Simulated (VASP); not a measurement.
# BN (a cell with a defect) in VASP: notebook

The runs below take BN (a cell with a defect) through single point, with PBE.

Program: VASP 6.6.1. These are calculated values, not measurements. Logs are shortened: lines on timing, memory, paths and dates and some standing lists are left out, and cuts for length are marked.

### 1 The cell of the first run

The cell holds a defect, 34 atoms: a = 7.465 Å, b = 7.465 Å, c = 6.495 Å, α = 90.00°, β = 90.00°, γ = 120.00°.

### 2 Single point, PBE, collinear spin

Input file INCAR:

```
PREC = Accurate
ENCUT = 520
EDIFF = 1E-6
ISMEAR = 0
SIGMA = 0.01
LREAL = Auto
LASPH = True
NELM = 200
ALGO = Normal
ISIF = 2
LWAVE = False
LCHARG = False
ISPIN = 2
MAGMOM = 0 0 0 0.01 0 0 0 0 0 0 0 0 0 0 0.01 0 0 0.01 0 0.03 0 0.02 0 0 0.25 0 0.02 0 0 0 0.27 0 0.01 0
LORBIT = 11
NUPDOWN = 1.0
GGA = PE
NBANDS = 95
NELECT = 137.0
GGA_COMPAT = False
```

Input file KPOINTS:

```
Automatic mesh
0
Gamma
  1 1 1
  0.25 0.25 0.25
```

Input file POSCAR:

```
BN
1.0
    7.4650312800      0.0000000000      0.0000000000
   -3.7325156400      6.4649067300      0.0000000000
    0.0000000000      0.0000000000      6.4954828800
B N
17 17
Direct
    0.1142468861      0.2206523910      0.2501626929
    0.2426789368      0.1103182706      0.7483717412
    0.1139135177      0.5534165797      0.2499701184
    0.2308023522      0.4471242613      0.7490991835
    0.1137566707      0.8869979154      0.2500952504
    0.2148083858      0.7709884352      0.7483334398
    0.4476483304      0.2210532775      0.2502362217
    0.5267517709      0.1101116514      0.7487234114
    0.4476635732      0.5535116028      0.2500845681
    0.4475416310      0.8869991382      0.2499480175
    0.5548484343      0.7810191357      0.7497069798
    0.7806692745      0.2205915155      0.2500442018
    0.8883960035      0.1179442069      0.7489093605
    0.7800282749      0.5535081095      0.2503122769
    0.8756144272      0.4463211182      0.7486099892
    0.7805911879      0.8868847179      0.2501895984
    0.8851966673      0.7807375773      0.7483541084
    0.1227449088      0.2221349119      0.7485294164
    0.2247497719      0.1095559771      0.2501373006
    0.1055447426      0.5498575834      0.7484406606
    0.2246793496      0.4428852343      0.2500406112
    0.1114495781      0.8902063028      0.7477396921
    0.2247778012      0.7762924765      0.2499424908
    0.5580191079      0.1096479476      0.2499758283
    0.4474591682      0.5663073935      0.7506671633
    0.5579403585      0.4427481633      0.2503707356
    0.4387499303      0.8906463238      0.7489301049
    0.5582772648      0.7764839910      0.2502365155
    0.7606420357      0.2214951457      0.7490846123
    0.8915426908      0.1098216300      0.2501940959
    0.7790703446      0.5657010834      0.7481096551
    0.8913524772      0.4429266997      0.2499885624
    0.7796064978      0.8983493391      0.7492902228
    0.8914641795      0.7764179373      0.2499692817
```

Potentials or basis: VASP PAW PBE potentials, release 64 (B, N).

The run is started by

```
$ cat potpaw_PBE.64/B/POTCAR potpaw_PBE.64/N/POTCAR > POTCAR
$ mpirun -np 1 vasp_std > vasp.out
```

OUTCAR:

```text
PREC = Accurate
   ENCUT = 520
   EDIFF = 1E-6
   ISMEAR = 0
   LREAL = Auto
   LASPH = True
   NELM = 200
   ISIF = 2
   ISPIN = 2
   LORBIT = 11
   NUPDOWN = 1.0
   GGA = PE
   NELECT = 137.0

 ion  position               nearest neighbor table
   1  0.114  0.221  0.250-  19 1.43  21 1.44  30 1.44
   2  0.243  0.110  0.748-  22 1.43  18 1.50   8 2.12
   3  0.114  0.553  0.250-  21 1.43  32 1.44  23 1.44
   4  0.231  0.447  0.749-  25 1.40  18 1.45  20 1.48
   5  0.114  0.887  0.250-  23 1.43  34 1.44  19 1.44
   6  0.215  0.771  0.748-  20 1.43  22 1.44  27 1.45
[... 16 lines left out ...]
  23  0.225  0.776  0.250-   5 1.43  10 1.44   3 1.44
  24  0.558  0.110  0.250-   7 1.43  12 1.44  10 1.44
  25  0.447  0.566  0.751-  11 1.39   4 1.40
  26  0.558  0.443  0.250-   9 1.43   7 1.43  14 1.44
  27  0.439  0.891  0.749-   8 1.43   6 1.45  11 1.46
  28  0.558  0.776  0.250-  10 1.43  16 1.44   9 1.44
  29  0.761  0.221  0.749-  15 1.45  13 1.50   8 1.51
  30  0.892  0.110  0.250-  12 1.43   1 1.44  16 1.44
  31  0.779  0.566  0.748-  17 1.39  15 1.40
  32  0.891  0.443  0.250-  14 1.43  12 1.44   3 1.44
  33  0.780  0.898  0.749-  13 1.42  17 1.44  11 1.45
  34  0.891  0.776  0.250-  16 1.43   5 1.44  14 1.44

  LATTYP: Found a hexagonal cell.
 ALAT       =     7.4650312800
 C/A-ratio  =     0.8701213212

  Lattice vectors:

 A1 = (   7.4650312800,   0.0000000000,   0.0000000000)
 A2 = (  -3.7325156400,   6.4649067300,   0.0000000000)
 A3 = (   0.0000000000,   0.0000000000,   6.4954828800)

Analysis of symmetry for initial positions (statically):
=====================================================================
 Subroutine PRICEL returns:
 Original cell was already a primitive cell.

 Routine SETGRP: Setting up the symmetry group for a
 hexagonal supercell.

 Subroutine GETGRP returns: Found  1 space group operations
 (whereof  1 operations were pure point group operations)
 out of a pool of 24 trial point group operations.

The static configuration has the point symmetry C_1 .

Analysis of symmetry for dynamics (positions and initial velocities):
=====================================================================
 Subroutine PRICEL returns:
 Original cell was already a primitive cell.

 Routine SETGRP: Setting up the symmetry group for a
 hexagonal supercell.

 Subroutine GETGRP returns: Found  1 space group operations
 (whereof  1 operations were pure point group operations)
 out of a pool of 24 trial point group operations.

The dynamic configuration has the point symmetry C_1 .

Analysis of structural, dynamic, and magnetic symmetry:
=====================================================================
 Subroutine PRICEL returns:
 Original cell was already a primitive cell.

 Routine SETGRP: Setting up the symmetry group for a
 hexagonal supercell.

 Subroutine GETGRP returns: Found  1 space group operations
 (whereof  1 operations were pure point group operations)
 out of a pool of 24 trial point group operations.

The overall configuration has the point symmetry C_1 .

 Subroutine INISYM returns: Found  1 space group operations
 (whereof  1 operations are pure point group operations),
 and found     1 'primitive' translations

----------------------------------------------------------------------------------------

                                     Primitive cell

  volume of cell :     313.4768

  direct lattice vectors                    reciprocal lattice vectors
     7.465031280  0.000000000  0.000000000     0.133957912  0.077340636  0.000000000
    -3.732515640  6.464906730  0.000000000     0.000000000  0.154681273  0.000000000
     0.000000000  0.000000000  6.495482880     0.000000000  0.000000000  0.153953142

  length of vectors
     7.465031280  7.465031281  6.495482880     0.154681273  0.154681273  0.153953142

[... 103 lines left out ...]
  0.500000  0.250000  0.250000      2.000000
 -0.250000 -0.250000  0.250000      2.000000
  0.250000  0.500000  0.250000      2.000000
  0.500000 -0.250000  0.250000      2.000000
   k-points           NKPTS =      6   k-points in BZ     NKDIM =      6   number of bands    NBANDS=     95
   number of dos      NEDOS =    301   number of ions     NIONS =     34
   total plane-waves  NPLWV = 150528
   dimension x,y,z NGX =    56 NGY =   56 NGZ =   48
   dimension x,y,z NGXF=   112 NGYF=  112 NGZF=   96
   ions per type =              17  17
   NGX,Y,Z   is equivalent  to a cutoff of  12.47, 12.47, 12.29 a.u.
   NGXF,Y,Z  is equivalent  to a cutoff of  24.94, 24.94, 24.57 a.u.
 SYSTEM =  unknown system
   PREC   = accura    normal or accurate (medium, high low for compatibility)
   ISTART =      0    job   : 0-new  1-cont  2-samecut
   ICHARG =      2    charge: 1-file 2-atom 10-const
   ISPIN  =      2    spin polarized calculation?
   LNONCOLLINEAR =      F non collinear calculations
   LSORBIT =      F    spin-orbit coupling
   LASPH  =      T    aspherical Exc in radial PAW
   ENCUT  =  520.0 eV  38.22 Ry    6.18 a.u.  13.88 13.88 12.08*2*pi/ulx,y,z
   NELM   =    200;   NELMIN=  2; NELMDL= -5     # of ELM steps
   EDIFF  = 0.1E-05   stopping-criterion for ELM
   LREAL  =      T    real-space projection
   EDIFFG = 0.1E-04   stopping-criterion for IOM
   NSW    =      0    number of steps for IOM
   IBRION =     -1    ionic relax: 0-MD 1-quasi-New 2-CG
   NFREE  =      0    steps in history (QN), initial steepest desc. (CG)
   ISIF   =      2    stress and relaxation
   ISYM   =      2    0-nonsym 1-usesym 2-fastsym
   POTIM  = 0.5000    time-step for ionic-motion
   TEBEG  =    0.0;   TEEND  =   0.0 temperature during run
   PSTRESS=    0.0 pullay stress
   NELECT =     137.0000    total number of electrons
   NUPDOWN=       1.0000    fix difference up-down
   EMIN   =  10.00;   EMAX   =-10.00  energy-range for DOS
   EFERMI =   0.00;   METHOD = LEGACY
   ISMEAR =     0;   SIGMA  =   0.01  broadening in eV -4-tet -1-fermi 0-gaus
   EFERMI_NEDOS =   21; number of points for ismear=-14 and -15
   IALGO  =     38    algorithm
   IMIX   =      4    mixing-type and parameters
     AMIX     =   0.40;   BMIX     =  1.00
     AMIX_MAG =   1.60;   BMIX_MAG =  1.00
  volume/ion in A,a.u.               =       9.22        62.22
  Fermi-wavevector in a.u.,A,eV,Ry     =   1.242357  2.347715 20.999940  1.543452
  Thomas-Fermi vector in A             =   2.376715
   LORBIT       =     11    0 simple, 1 ext, 2 COOP (PROOUT), +10 PAW based schemes
   GGA     = PE    functional components
   LHFCALC =     F    Hartree Fock is set to
   AEXX    =    0.0000 exact exchange contribution
   IVDW    =     0    specifies the selected vdW correction
   LEPSILON=     F    determine dielectric tensor
   LRPA    =     F    only Hartree local field effects (RPA)
 spin polarized calculation
 Gauss-broadening in eV      SIGMA  =   0.01
  energy-cutoff  :      520.00
  volume of cell :      313.48
 maximum number of plane-waves:      8452
   NGX = 27   NGY = 27   NGZ = 25

 number of electron     136.9999999 magnetization       1.0000223

 Free energy of the ion-electron system (eV)
  ---------------------------------------------------
  ext. energy  EPLUGINS =         0.00000000
  ---------------------------------------------------
  free energy    TOTEN  =      -286.89123533 eV

  energy without entropy =     -286.89123533  energy(sigma->0) =     -286.89123533

 E-fermi :   2.7767     XC(G=0): -10.0676

 val. band max:        3.1832463501   @ k =  -0.2500  -0.2500   0.2500
 cond. band min:       4.0466504351   @ k =   0.5000   0.2500   0.2500
 fundamental gap:      0.8634040851
 Fermi energy:         3.2278103543

 spin component 1

 k-point     1 :       0.2500    0.2500    0.2500
  band No.  band energies     occupation
      1     -15.7551      1.00000
      2     -15.2537      1.00000
      3     -15.2132      1.00000
      4     -14.6364      1.00000
      5     -14.2026      1.00000
      6     -13.8592      1.00000
[... 487 lines left out ...]
     79       8.5497      0.00000
     80       8.6679      0.00000
 Fermi energy:         2.7767350289

 spin component 2

 k-point     1 :       0.2500    0.2500    0.2500
  band No.  band energies     occupation
      1     -15.7549      1.00000
      2     -15.2534      1.00000
      3     -15.2131      1.00000
      4     -14.5864      1.00000
      5     -14.1581      1.00000
      6     -13.8591      1.00000
[... 487 lines left out ...]
     79       8.5492      0.00000
     80       8.6692      0.00000
 [bands above 80 left out]

------------------------ aborting loop because EDIFF is reached ----------------------------------------

  FORCE on cell =-STRESS in cart. coord.  units (eV):
  Direction    XX          YY          ZZ          XY          YZ          ZX
  --------------------------------------------------------------------------------------
  -------------------------------------------------------------------------------------
  Total        3.2696439     29.3847959     13.5096226     -0.8393698     -0.0002992      0.0041667
  in kB       16.7111253    150.1854719     69.0475797     -4.2900126     -0.0015291      0.0212960
  external PRESSURE =      78.6480590 kB  Pullay stress =       0.0000000 kB

 VOLUME and BASIS-vectors are now :
 -----------------------------------------------------------------------------
  energy-cutoff  :      520.00
  volume of cell :      313.48
      direct lattice vectors                 reciprocal lattice vectors
     7.465031280  0.000000000  0.000000000     0.133957912  0.077340636  0.000000000
    -3.732515640  6.464906730  0.000000000     0.000000000  0.154681273  0.000000000
     0.000000000  0.000000000  6.495482880     0.000000000  0.000000000  0.153953142

 POSITION                                       TOTAL-FORCE (eV/Angst)
 -----------------------------------------------------------------------------------
      0.02927      1.42650      1.62493        -0.181022      0.090337     -0.001364
      1.39984      0.71320      4.86104         0.082171     -0.001212     -0.001882
     -1.21527      3.57779      1.62368        -0.207928      0.121545      0.001899
      0.05405      2.89062      4.86576         0.101949     -0.002051      0.011701
     -2.46154      5.73436      1.62449        -0.166263      0.091373     -0.006642
     -1.27418      4.98437      4.86079         0.218822     -0.100468      0.003614
[... 26 lines left out ...]
      2.46668      5.80774      4.86700        -0.249923      0.044333     -0.004476
      3.75682      5.01947      1.62367         0.161359     -0.095161      0.002611
 -----------------------------------------------------------------------------------
    total drift:                                0.000493      0.004420     -0.001481

  FREE ENERGIE OF THE ION-ELECTRON SYSTEM (eV)
  ---------------------------------------------------
  free  energy   TOTEN  =      -286.8912353274 eV

  energy  without entropy=     -286.8912353274  energy(sigma->0) =     -286.89123533

 total charge

# of ion       s       p       d       tot
------------------------------------------
    1        0.758   1.456   0.000   2.214
    2        0.703   1.198   0.000   1.902
    3        0.758   1.454   0.000   2.212
    4        0.751   1.439   0.000   2.190
    5        0.758   1.455   0.000   2.214
    6        0.767   1.451   0.000   2.219
[... 26 lines left out ...]
   33        1.236   2.807   0.000   4.043
   34        1.232   2.818   0.000   4.050
--------------------------------------------------
tot         33.698  71.336   0.000 105.034

 magnetization (x)

# of ion       s       p       d       tot
------------------------------------------
    1       -0.000  -0.000   0.000  -0.000
    2        0.001   0.007   0.000   0.007
    3        0.000  -0.000   0.000  -0.000
    4        0.006   0.008   0.000   0.015
    5        0.000  -0.000   0.000  -0.000
    6       -0.001  -0.002   0.000  -0.003
[... 26 lines left out ...]
   33       -0.000   0.012   0.000   0.012
   34       -0.000  -0.000   0.000  -0.000
--------------------------------------------------
tot          0.097   0.685   0.000   0.783
```

It took 8.1 min on 1 thread of Intel Xeon 6975P-C (Granite Rapids), shared host; peak memory 0.61 GiB.

What came out:

```yaml
Free_energy: -286.8912 eV
Largest_force: 0.316 eV/Å
Net_moment: 1.00 μB per cell
Site_moments: B -0.00, +0.01, +0.00, -0.01 (each value once); N +0.01, -0.00, +0.03, +0.02, +0.33 (each value once) μB
Valence_electrons_inside_the_program's_atomic_spheres: B 2.21, 1.90, 2.19, 2.22, 1.89, 2.20, 2.24, 2.08 (each value once); N 3.94, 4.05, 3.99, 4.03, 3.89, 4.04 (each value once)
```

Forces on the atoms (eV/Å):
```
B   -0.181  0.090 -0.001
B    0.082 -0.001 -0.002
B   -0.208  0.122  0.002
B    0.102 -0.002  0.012
B   -0.166  0.091 -0.007
B    0.219 -0.100  0.004
B   -0.177  0.096 -0.005
B    0.101  0.075  0.010
B   -0.172  0.113  0.005
B   -0.178  0.113  0.007
B    0.271 -0.057 -0.001
B   -0.180  0.112  0.000
B    0.313  0.047  0.003
B   -0.168  0.104 -0.008
B    0.295  0.086 -0.004
B   -0.169  0.113 -0.004
B    0.049 -0.118  0.007
N   -0.251 -0.088  0.010
N    0.179 -0.083 -0.006
N   -0.276 -0.024  0.009
N    0.195 -0.104 -0.005
N    0.001  0.061  0.019
N    0.170 -0.112 -0.006
N    0.182 -0.115 -0.003
N    0.011  0.027 -0.007
N    0.172 -0.111 -0.006
N   -0.221 -0.016  0.000
N    0.160 -0.113 -0.010
N   -0.262 -0.020 -0.007
N    0.166 -0.105 -0.007
N   -0.150  0.083  0.006
N    0.181 -0.113 -0.002
N   -0.250  0.044 -0.004
N    0.161 -0.095  0.003
```

Caveat: the k points lie up to 0.97 Å⁻¹ apart; the cell carries a net charge on a neutralising background, which shifts energy and pressure; the cell is charged against a uniform background, so pressure and absolute levels hang on convention; the total moment is fixed, so each spin has its own Fermi level.

### 3 Single point, PBE, collinear spin

Input file INCAR:

```
SYSTEM = BN
ALGO = Normal
EDIFF = 1E-6
ENCUT = 520
GGA = PE
GGA_COMPAT = .FALSE.
ISIF = 2
ISMEAR = 0
ISPIN = 2
LASPH = .TRUE.
LCHARG = .TRUE.
LELF = .TRUE.
LORBIT = 11
LREAL = Auto
LVHAR = .TRUE.
LWAVE = .FALSE.
MAGMOM = 0 0 0 0.01 0 0 0 0 0 0 0 0 0 0 0.01 0 0 0 0 0.03 0 0.01 0 0 0.29 0 0.01 0 0 0 0.24 0 0.01 0
NBANDS = 95
NELECT = 135.0
NELM = 200
NUPDOWN = 1.0
PREC = Accurate
SIGMA = 0.01
```

KPOINTS is that of step 2.

Input file POSCAR:

```
BN
1.0
    7.4650312800      0.0000000000      0.0000000000
   -3.7325156400      6.4649067300      0.0000000000
    0.0000000000      0.0000000000      6.4954828800
B N
17 17
Direct
    0.1122060349      0.2236321399      0.2497168462
    0.1692865588      0.0847552812      0.7493468494
    0.1118565892      0.5559219358      0.2496107850
    0.2286418693      0.4515420342      0.7498759917
    0.1114880492      0.8891524992      0.2495625390
    0.2157672678      0.7708077653      0.7499218968
    0.4460527523      0.2244231084      0.2496206404
    0.5779693830      0.0860622618      0.7499902962
    0.4457017707      0.5560697674      0.2493631145
    0.4453592537      0.8891663336      0.2499865516
    0.5565172461      0.7715234036      0.7507102081
    0.7792091278      0.2236105813      0.2498292869
    0.8870848767      0.1115753617      0.7499497005
    0.7780201949      0.5560536536      0.2492733578
    0.8833981643      0.4509837889      0.7494027446
    0.7784526123      0.8892260691      0.2495682332
    0.8732993602      0.7683025926      0.7495713512
    0.1125859855      0.2281400796      0.7495539533
    0.2227872565      0.1122191146      0.2497940596
    0.1085016663      0.5544788815      0.7497089589
    0.2227223648      0.4455027153      0.2496062093
    0.1083565015      0.8836687547      0.7496430927
    0.2227801490      0.7788859765      0.2496964675
    0.5561377819      0.1123251367      0.2500630094
    0.4436456386      0.5593892124      0.7510398915
    0.5560763360      0.4456177461      0.2490295541
    0.4373214517      0.8850693837      0.7505759932
    0.5562053477      0.7790409933      0.2498163655
    0.7796942672      0.2275554215      0.7497623020
    0.8895359452      0.1123386454      0.2498181668
    0.7739200094      0.5561025515      0.7478645471
    0.8894276185      0.4455483467      0.2494637624
    0.7779615320      0.8932976908      0.7503835748
    0.8894447182      0.7789845399      0.2489592020
```

Potentials or basis: VASP PAW PBE potentials, release 64 (B, N).

The run is started by

```
$ cat potpaw_PBE.64/B/POTCAR potpaw_PBE.64/N/POTCAR > POTCAR
$ mpirun -np 1 vasp_std > vasp.out
```

Run time: 6.9 min. Hardware: 1 thread of Intel Xeon 6975P-C (Granite Rapids), shared host; peak memory 0.61 GiB.

Results (log left out):

- Free energy: -292.3437 eV
- Largest force: 0.341 eV/Å
- Net moment: 1.00 μB per cell
- Site moments: B -0.00, +0.01, +0.00, -0.01 (each value once); N +0.00, +0.03, -0.00, +0.01, +0.35, +0.33 (each value once) μB
- Valence electrons inside the program's atomic spheres: B 2.21, 2.17, 2.20, 2.23, 2.15, 2.19 (each value once); N 4.07, 4.03, 4.04, 4.05, 4.02, 3.87, 3.88, 4.06 (each value once)

Forces on the atoms (eV/Å):
```
B   -0.177  0.097 -0.002
B   -0.017 -0.168  0.006
B   -0.192  0.122 -0.002
B    0.152  0.044  0.009
B   -0.165  0.088 -0.005
B    0.169 -0.086  0.001
B   -0.175  0.106  0.002
B    0.147 -0.082  0.003
B   -0.174  0.120  0.004
B   -0.179  0.104 -0.004
B    0.239 -0.182  0.000
B   -0.181  0.115 -0.001
B    0.278 -0.062  0.001
B   -0.182  0.110 -0.006
B    0.272  0.098 -0.016
B   -0.170  0.108 -0.002
B    0.141 -0.029 -0.016
N   -0.135 -0.029 -0.006
N    0.173 -0.088  0.000
N   -0.331 -0.017  0.002
N    0.183 -0.111  0.001
N   -0.107  0.126 -0.002
N    0.171 -0.103  0.004
N    0.178 -0.111 -0.002
N    0.156  0.006 -0.008
N    0.188 -0.118  0.009
N   -0.224  0.206 -0.009
N    0.167 -0.112 -0.001
N   -0.341  0.013  0.005
N    0.167 -0.105  0.001
N   -0.193  0.110  0.019
N    0.180 -0.122  0.002
N   -0.192  0.057 -0.002
N    0.175 -0.103  0.014
```

Caveat: the k points lie up to 0.97 Å⁻¹ apart; the cell carries a net charge on a neutralising background, which shifts energy and pressure; the cell is charged against a uniform background, so pressure and absolute levels hang on convention; the total moment is fixed, so each spin has its own Fermi level.

[end of part 1 of 2]
